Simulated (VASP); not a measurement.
# LaP2Ru2 in VASP: further runs

The runs below take LaP2Ru2 through single point, with PBEsol.

Program: VASP 6.6.1. These are calculated values, not measurements. Logs are shortened: lines on timing, memory, paths and dates and some standing lists are left out, and cuts for length are marked.

## Step 1: The cell of the first run

It takes space group I4/mmm (No. 139, tetragonal). The conventional cell has a = 4.025 Å, b = 4.025 Å, c = 10.951 Å, α = 90.00°, β = 90.00°, γ = 90.00°. La (site symmetry 4/mmm) has 10 P at 3.26 to 3.89 Å and 8 Ru at 3.40 Å and 4 La at 4.03 Å within 4.3 Å. P (site symmetry 4mm) has 4 Ru at 2.32 Å and 1 P at 3.18 Å and 4 La at 3.26 Å within 3.3 Å. Within 3.1 Å of Ru (site symmetry -4m2) lie 4 P at 2.32 Å and 4 Ru at 2.85 Å.

## Step 2: Single point, PBEsol

The input, INCAR:

```
  PREC = Accurate
  ENCUT = 520
  EDIFF = 1E-7
  ISMEAR = 0
  SIGMA = 0.05
  LREAL = False
  LASPH = True
  NELM = 100
  ALGO = Normal
  ISIF = 2
  LWAVE = False
  LCHARG = True
  GGA = PS
  LELF = True
  LVHAR = True
  NBANDS = 32
```

The input, KPOINTS:

```
Automatic mesh
0
Gamma
  6 6 8
```

The input, POSCAR:

```
LaP2Ru2
1.0
   -2.0127149000      2.0127149000      5.4756243700
    2.0127149000     -2.0127149000      5.4756243700
    2.0127149000      2.0127149000     -5.4756243700
La P Ru
1 2 2
Direct
    0.0000000000      0.0000000000      0.0000000000
    0.6450897600      0.6450897600      0.0000000000
    0.3549102400      0.3549102400      0.0000000000
    0.7500000000      0.2500000000      0.5000000000
    0.2500000000      0.7500000000      0.5000000000
```

Potentials or basis: VASP PAW PBE potentials, release 64 (La, P, Ru_pv).

On the command line:

```sh
$ cat potpaw_PBE.64/La/POTCAR potpaw_PBE.64/P/POTCAR potpaw_PBE.64/Ru_pv/POTCAR > POTCAR
$ mpirun -np 1 vasp_std > vasp.out
```

OUTCAR:

```text
PREC = Accurate
   ENCUT = 520
   EDIFF = 1E-7
   ISMEAR = 0
   LREAL = False
   LASPH = True
   NELM = 100
   ISIF = 2
   GGA = PS

 ion  position               nearest neighbor table
   1  0.000  0.000  0.000-   2 3.26   2 3.26   2 3.26   3 3.26   2 3.26   3 3.26   3 3.26   3 3.26
                             5 3.40   4 3.40   5 3.40   4 3.40   4 3.40   4 3.40   5 3.40   5 3.40
   2  0.645  0.645  0.000-   5 2.32   4 2.32   4 2.32   5 2.32   1 3.26   1 3.26   1 3.26   1 3.26

   3  0.355  0.355  0.000-   4 2.32   5 2.32   5 2.32   4 2.32   1 3.26   1 3.26   1 3.26   1 3.26

   4  0.750  0.250  0.500-   3 2.32   2 2.32   3 2.32   2 2.32   5 2.85   5 2.85   5 2.85   5 2.85
                             1 3.40   1 3.40   1 3.40   1 3.40
   5  0.250  0.750  0.500-   3 2.32   2 2.32   3 2.32   2 2.32   4 2.85   4 2.85   4 2.85   4 2.85
                             1 3.40   1 3.40   1 3.40   1 3.40

  LATTYP: Found a body centered tetragonal cell.
 ALAT       =     4.0254298000
 C/A-ratio  =     2.7205166365

  Lattice vectors:

 A1 = (  -2.0127149000,   2.0127149000,   5.4756243700)
 A2 = (   2.0127149000,  -2.0127149000,   5.4756243700)
 A3 = (   2.0127149000,   2.0127149000,  -5.4756243700)

Analysis of symmetry for initial positions (statically):
=====================================================================
 Subroutine PRICEL returns:
 Original cell was already a primitive cell.

 Routine SETGRP: Setting up the symmetry group for a
 body centered tetragonal supercell.

 Subroutine GETGRP returns: Found 16 space group operations
 (whereof 16 operations were pure point group operations)
 out of a pool of 16 trial point group operations.

The static configuration has the point symmetry D_4h.

Analysis of symmetry for dynamics (positions and initial velocities):
=====================================================================
 Subroutine PRICEL returns:
 Original cell was already a primitive cell.

 Routine SETGRP: Setting up the symmetry group for a
 body centered tetragonal supercell.

 Subroutine GETGRP returns: Found 16 space group operations
 (whereof 16 operations were pure point group operations)
 out of a pool of 16 trial point group operations.

The dynamic configuration has the point symmetry D_4h.

 Subroutine INISYM returns: Found 16 space group operations
 (whereof 16 operations are pure point group operations),
 and found     1 'primitive' translations

----------------------------------------------------------------------------------------

                                     Primitive cell

  volume of cell :      88.7275

  direct lattice vectors                    reciprocal lattice vectors
    -2.012714900  2.012714900  5.475624370     0.000000000  0.248420678  0.091313787
     2.012714900 -2.012714900  5.475624370     0.248420678  0.000000000  0.091313787
     2.012714900  2.012714900 -5.475624370     0.248420678  0.248420678  0.000000000

  length of vectors
     6.171264439  6.171264439  6.171264439     0.264671572  0.264671572  0.351319892

  position of ions in fractional coordinates (direct lattice)
     0.000000000  0.000000000  0.000000000
     0.645089760  0.645089760  0.000000000
     0.354910240  0.354910240  0.000000000
     0.750000000  0.250000000  0.500000000
     0.250000000  0.750000000  0.500000000

  ion indices of the primitive-cell ions
   primitive index   ion index
                 1           1
                 2           2
                 3           3
                 4           4
                 5           5

----------------------------------------------------------------------------------------

 KPOINTS: Automatic mesh

Automatic generation of k-mesh.
 Grid dimensions read from file:
 generate k-points for:    6    6    8

 Generating k-lattice:

  Cartesian coordinates                     Fractional coordinates (reciprocal lattice)
     0.000000000  0.041403446  0.015218965     0.166666667  0.000000000  0.000000000
     0.041403446  0.000000000  0.015218965     0.000000000  0.166666667  0.000000000
     0.031052585  0.031052585  0.000000000     0.000000000  0.000000000  0.125000000

  Length of vectors
     0.044111929  0.044111929  0.043914986

  Shift w.r.t. Gamma in fractional coordinates (k-lattice)
     0.000000000  0.000000000  0.000000000

 -----------------------------------------------------------------------------
|                                                                             |
|           W    W    AA    RRRRR   N    N  II  N    N   GGGG   !!!           |
|           W    W   A  A   R    R  NN   N  II  NN   N  G    G  !!!           |
|           W    W  A    A  R    R  N N  N  II  N N  N  G       !!!           |
|           W WW W  AAAAAA  RRRRR   N  N N  II  N  N N  G  GGG   !            |
|           WW  WW  A    A  R   R   N   NN  II  N   NN  G    G                |
|           W    W  A    A  R    R  N    N  II  N    N   GGGG   !!!           |
|                                                                             |
|     Your reciprocal lattice and k-lattice belong to different lattice       |
|     classes:                                                                |
|                                                                             |
|        The reciprocal lattice is body-centered tetragonal,                  |
|        whereas your k-lattice is base-centered monoclinic.                  |
|                                                                             |
|     Results are often still useful ...                                      |
|                                                                             |
 -----------------------------------------------------------------------------

 WARNING: IBZKPT: internal override: KBLOWUP is changed to .FALSE.
      ... skipping the blow-up phase ...

 Subroutine IBZKPT returns following result:
 ===========================================

 Found     81 irreducible k-points:

 Following reciprocal coordinates:
            Coordinates               Weight
  0.000000  0.000000  0.000000      1.000000
  0.166667  0.000000  0.000000      4.000000
  0.333333  0.000000  0.000000      4.000000
  0.500000  0.000000 -0.000000      4.000000
  0.166667  0.166667  0.000000      2.000000
  0.333333  0.166667  0.000000      8.000000
[... 16 lines left out ...]
 -0.333333  0.166667  0.125000      4.000000
 -0.166667  0.166667  0.125000      4.000000
 [... further k-points ...]
   k-points           NKPTS =     81   k-points in BZ     NKDIM =     81   number of bands    NBANDS=     32
   number of dos      NEDOS =    301   number of ions     NIONS =      5
   total plane-waves  NPLWV = 110592
   dimension x,y,z NGX =    48 NGY =   48 NGZ =   48
   dimension x,y,z NGXF=    96 NGYF=   96 NGZF=   96
   ions per type =               1   2   2
   NGX,Y,Z   is equivalent  to a cutoff of  12.93, 12.93, 12.93 a.u.
   NGXF,Y,Z  is equivalent  to a cutoff of  25.86, 25.86, 25.86 a.u.
 SYSTEM =  unknown system
   PREC   = accura    normal or accurate (medium, high low for compatibility)
   ISTART =      0    job   : 0-new  1-cont  2-samecut
   ICHARG =      2    charge: 1-file 2-atom 10-const
   ISPIN  =      1    spin polarized calculation?
   LNONCOLLINEAR =      F non collinear calculations
   LSORBIT =      F    spin-orbit coupling
   LASPH  =      T    aspherical Exc in radial PAW
   ENCUT  =  520.0 eV  38.22 Ry    6.18 a.u.  11.47 11.47 11.47*2*pi/ulx,y,z
   NELM   =    100;   NELMIN=  2; NELMDL= -5     # of ELM steps
   EDIFF  = 0.1E-06   stopping-criterion for ELM
   LREAL  =      F    real-space projection
   EDIFFG = 0.1E-05   stopping-criterion for IOM
   NSW    =      0    number of steps for IOM
   IBRION =     -1    ionic relax: 0-MD 1-quasi-New 2-CG
   NFREE  =      0    steps in history (QN), initial steepest desc. (CG)
   ISIF   =      2    stress and relaxation
   ISYM   =      2    0-nonsym 1-usesym 2-fastsym
   POTIM  = 0.5000    time-step for ionic-motion
   TEBEG  =    0.0;   TEEND  =   0.0 temperature during run
   PSTRESS=    0.0 pullay stress
   NELECT =      49.0000    total number of electrons
   NUPDOWN=      -1.0000    fix difference up-down
   EMIN   =  10.00;   EMAX   =-10.00  energy-range for DOS
   EFERMI =   0.00;   METHOD = LEGACY
   ISMEAR =     0;   SIGMA  =   0.05  broadening in eV -4-tet -1-fermi 0-gaus
   EFERMI_NEDOS =   21; number of points for ismear=-14 and -15
   IALGO  =     38    algorithm
   IMIX   =      4    mixing-type and parameters
     AMIX     =   0.40;   BMIX     =  1.00
     AMIX_MAG =   1.60;   BMIX_MAG =  1.00
  volume/ion in A,a.u.               =      17.75       119.75
  Fermi-wavevector in a.u.,A,eV,Ry     =   1.343139  2.538164 24.545197  1.804021
  Thomas-Fermi vector in A             =   2.471236
   LORBIT       =      0    0 simple, 1 ext, 2 COOP (PROOUT), +10 PAW based schemes
   GGA     = PS    functional components
   LHFCALC =     F    Hartree Fock is set to
   AEXX    =    0.0000 exact exchange contribution
   IVDW    =     0    specifies the selected vdW correction
   LEPSILON=     F    determine dielectric tensor
   LRPA    =     F    only Hartree local field effects (RPA)
 non-spin polarized calculation
 Gauss-broadening in eV      SIGMA  =   0.05
  energy-cutoff  :      520.00
  volume of cell :       88.73
 maximum number of plane-waves:      2421
 NGX is ok and might be reduce to    48
   NGX = 23   NGY = 23   NGZ = 23

 number of electron      49.0000002 magnetization

 Free energy of the ion-electron system (eV)
  ---------------------------------------------------
  ext. energy  EPLUGINS =         0.00000000
  ---------------------------------------------------
  free energy    TOTEN  =       -42.60892333 eV

  energy without entropy =      -42.60517844  energy(sigma->0) =      -42.60705089

 E-fermi :  10.3267     XC(G=0): -11.7915

 val. band max:       10.3237716284   @ k =   0.1667   0.1667   0.0000
 cond. band min:      10.3534583329   @ k =  -0.1667  -0.1667   0.3750
 fundamental gap:      0.0296867045
 Fermi energy:        10.3266803035

 k-point     1 :       0.0000    0.0000    0.0000
  band No.  band energies     occupation
      1     -32.5932      2.00000
      2     -32.5932      2.00000
      3     -32.2869      2.00000
      4     -32.2869      2.00000
      5     -32.2698      2.00000
      6     -32.1905      2.00000
[... 829 lines left out ...]
     31      12.6372      0.00000
     32      12.6411      0.00000

 [... further k-points ...]

------------------------ aborting loop because EDIFF is reached ----------------------------------------

  FORCE on cell =-STRESS in cart. coord.  units (eV):
  Direction    XX          YY          ZZ          XY          YZ          ZX
  --------------------------------------------------------------------------------------
  -------------------------------------------------------------------------------------
  Total       -1.8328827     -1.8328827     -1.9531190      0.0000000      0.0000000      0.0000000
  in kB      -33.0968819    -33.0968819    -35.2680234      0.0000000      0.0000000      0.0000000
  external PRESSURE =     -33.8205958 kB  Pullay stress =       0.0000000 kB

 VOLUME and BASIS-vectors are now :
 -----------------------------------------------------------------------------
  energy-cutoff  :      520.00
  volume of cell :       88.73
      direct lattice vectors                 reciprocal lattice vectors
    -2.012714900  2.012714900  5.475624370     0.000000000  0.248420678  0.091313787
     2.012714900 -2.012714900  5.475624370     0.248420678  0.000000000  0.091313787
     2.012714900  2.012714900 -5.475624370     0.248420678  0.248420678  0.000000000

 POSITION                                       TOTAL-FORCE (eV/Angst)
 -----------------------------------------------------------------------------------
      0.00000      0.00000      0.00000        -0.000000     -0.000000      0.000000
      0.00000      0.00000      7.06454        -0.000000     -0.000000     -0.138518
      0.00000      0.00000      3.88671         0.000000      0.000000      0.138518
      0.00000      2.01271      2.73781        -0.000000     -0.000000     -0.000000
      2.01271      0.00000      2.73781        -0.000000     -0.000000      0.000000
 -----------------------------------------------------------------------------------
    total drift:                                0.000000     -0.000000      0.000000

  FREE ENERGIE OF THE ION-ELECTRON SYSTEM (eV)
  ---------------------------------------------------
  free  energy   TOTEN  =       -42.6089233322 eV

  energy  without entropy=      -42.6051784418  energy(sigma->0) =      -42.60705089
```

Wall time 8.3 min (1 thread of Intel Xeon Platinum 8488C (Sapphire Rapids), shared host); peak memory 0.5 GiB.

What came out:

```
Free energy            : -42.6089 eV
Pressure               : -3.4 GPa
Largest force          : 0.139 eV/Å
Band gap on the k mesh : zero (an odd number of electrons rules out a gap without spin polarisation)
```

Forces in eV/Å, atoms in the order of the input:
```
La   0.000  0.000  0.000
P    0.000  0.000 -0.139
P    0.000  0.000  0.139
Ru   0.000  0.000  0.000
Ru   0.000  0.000  0.000
```

Caveat: the cell stands under tension; the PAW data sets were made with another functional, which shifts forces and pressure a little; spin-orbit coupling is left out, which moves the levels of the heavy elements.

## Step 3: Single point, PBEsol

This run uses another cell than the first one, of 17.25 Å³/atom.

The input, INCAR:

```
PREC = Accurate ; ENCUT = 520
EDIFF = 1E-6 ; ISMEAR = 0
SIGMA = 0.05 ; LREAL = F
LASPH = T ; NELM = 100
ALGO = Normal ; ISIF = 2
LWAVE = F ; LCHARG = F
GGA = PS ; NBANDS = 32
```

KPOINTS is that of step 2.

The input, POSCAR:

```
LaP2Ru2
1.0
   -1.9997499940      1.9848880562      5.4201268652
    1.9848880562     -1.9997499940      5.4201268652
    2.0037813783      2.0037813783     -5.4255897753
La P Ru
1 2 2
Direct
    0.0000000000      0.0000000000      0.0000000000
    0.6416351001      0.6416351001     -0.0013230015
    0.3583648999      0.3583648999      0.0013230015
    0.7499967194      0.2500032806      0.5000000000
    0.2500032806      0.7499967194      0.5000000000
```

Potentials or basis: VASP PAW PBE potentials, release 64 (La, P, Ru_pv).

On the command line:

```sh
$ cat potpaw_PBE.64/La/POTCAR potpaw_PBE.64/P/POTCAR potpaw_PBE.64/Ru_pv/POTCAR > POTCAR
$ mpirun -np 1 vasp_std > vasp.out
```

Wall time 8.3 min (1 thread of Intel Xeon Platinum 8488C (Sapphire Rapids), shared host); peak memory 0.51 GiB.

The run converged. Its results:

```yaml
Free_energy: -42.6386 eV
Pressure: 0.0 GPa
Largest_force: 0.022 eV/Å
Band_gap_on_the_k_mesh: zero (an odd number of electrons rules out a gap without spin polarisation)
```

Forces in eV/Å, atoms in the order of the input:
```
La   0.000  0.000  0.000
P   -0.006 -0.006  0.015
P    0.006  0.006 -0.015
Ru   0.016 -0.016  0.000
Ru  -0.016  0.016  0.000
```

Stress tensor (GPa, compression positive):
```
 0.81 -0.38  0.12
-0.38  0.81  0.12
 0.12  0.12 -1.57
```

Levels at points of the mesh, in eV from the Fermi level:
```tsv
k point	band 23	band 24	band 25	band 26	band 27	band 28
(0.00, 0.00, 0.00)	-0.65	-0.65	-0.27	1.35	1.61	1.62
(0.50, 0.00, 0.00)	-1.80	-1.55	0.35	1.11	1.25	1.86
(0.50, 0.50, 0.00)	-1.04	-1.03	-0.83	-0.70	1.52	1.56
(0.00, 0.00, 0.50)	-1.05	-1.02	-0.83	-0.68	1.49	1.59
(0.50, 0.00, 0.50)	-1.80	-1.54	0.35	1.07	1.25	1.85
(0.50, 0.50, 0.50)	0.05	0.05	1.01	1.35	1.56	1.87
```

Caveat: the PAW data sets were made with another functional, which shifts forces and pressure a little; spin-orbit coupling is left out, which moves the levels of the heavy elements.

## Step 4: Single point, PBEsol

This run uses another cell than the first one, of 17.25 Å³/atom.

The input, INCAR:

```
SYSTEM = LaP2Ru2
PREC     = Accurate       ! precision mode
ENCUT    = 520            ! plane-wave cutoff, eV
EDIFF    = 1E-6           ! SCF threshold, eV
ISMEAR   = 0              ! smearing method
SIGMA    = 0.05           ! smearing width, eV
LREAL    = .False.        ! projectors in reciprocal space
LASPH    = .True.         ! aspherical terms in the spheres
NELM     = 60             ! most SCF steps
ALGO     = Normal         ! electronic algorithm
ISIF     = 2              ! what is computed and relaxed
LWAVE    = .False.        ! write WAVECAR
LCHARG   = .False.        ! write CHGCAR
GGA      = PS             ! functional
NBANDS   = 32             ! bands
```

The input, KPOINTS:

```
Automatic mesh
0
Gamma
  6 6 8
  0 0 0
```

POSCAR is that of step 3.

On the command line:

```sh
$ cat potpaw_PBE.64/La/POTCAR potpaw_PBE.64/P/POTCAR potpaw_PBE.64/Ru_pv/POTCAR > POTCAR
$ mpirun -np 1 vasp_std > vasp.out
```

Run time: 7.9 min. Hardware: 1 thread of Intel Xeon Platinum 8488C (Sapphire Rapids), shared host; peak memory 0.52 GiB.

It converged, with:

| Property | Result |
| --- | --- |
| Free energy | -42.6386 eV |
| Pressure | 0.0 GPa |
| Largest force | 0.022 eV/Å |
| Band gap on the k mesh | zero (an odd number of electrons rules out a gap without spin polarisation) |

Forces on the atoms (eV/Å):
```
La   0.000  0.000  0.000
P   -0.006 -0.006  0.015
P    0.006  0.006 -0.015
Ru   0.016 -0.016  0.000
Ru  -0.016  0.016  0.000
```

Stress tensor (GPa, compression positive):
```
 0.81 -0.38  0.12
-0.38  0.81  0.12
 0.12  0.12 -1.57
```

Levels at points of the mesh, in eV from the Fermi level:
```
           k point  band 22  band 23  band 24  band 25  band 26  band 27  band 28  band 29
(0.00, 0.00, 0.00)    -0.84    -0.65    -0.65    -0.27     1.35     1.61     1.62     2.21
(0.50, 0.00, 0.00)    -2.35    -1.80    -1.55     0.35     1.11     1.25     1.86     2.16
(0.50, 0.50, 0.00)    -1.72    -1.04    -1.03    -0.83    -0.70     1.52     1.56     2.18
(0.00, 0.00, 0.50)    -1.73    -1.05    -1.02    -0.83    -0.68     1.49     1.59     2.18
(0.50, 0.00, 0.50)    -2.36    -1.80    -1.54     0.35     1.07     1.25     1.85     2.16
(0.50, 0.50, 0.50)    -0.39     0.05     0.05     1.01     1.35     1.56     1.87     2.17
```

Caveat: the PAW data sets were made with another functional, which shifts forces and pressure a little; spin-orbit coupling is left out, which moves the levels of the heavy elements.
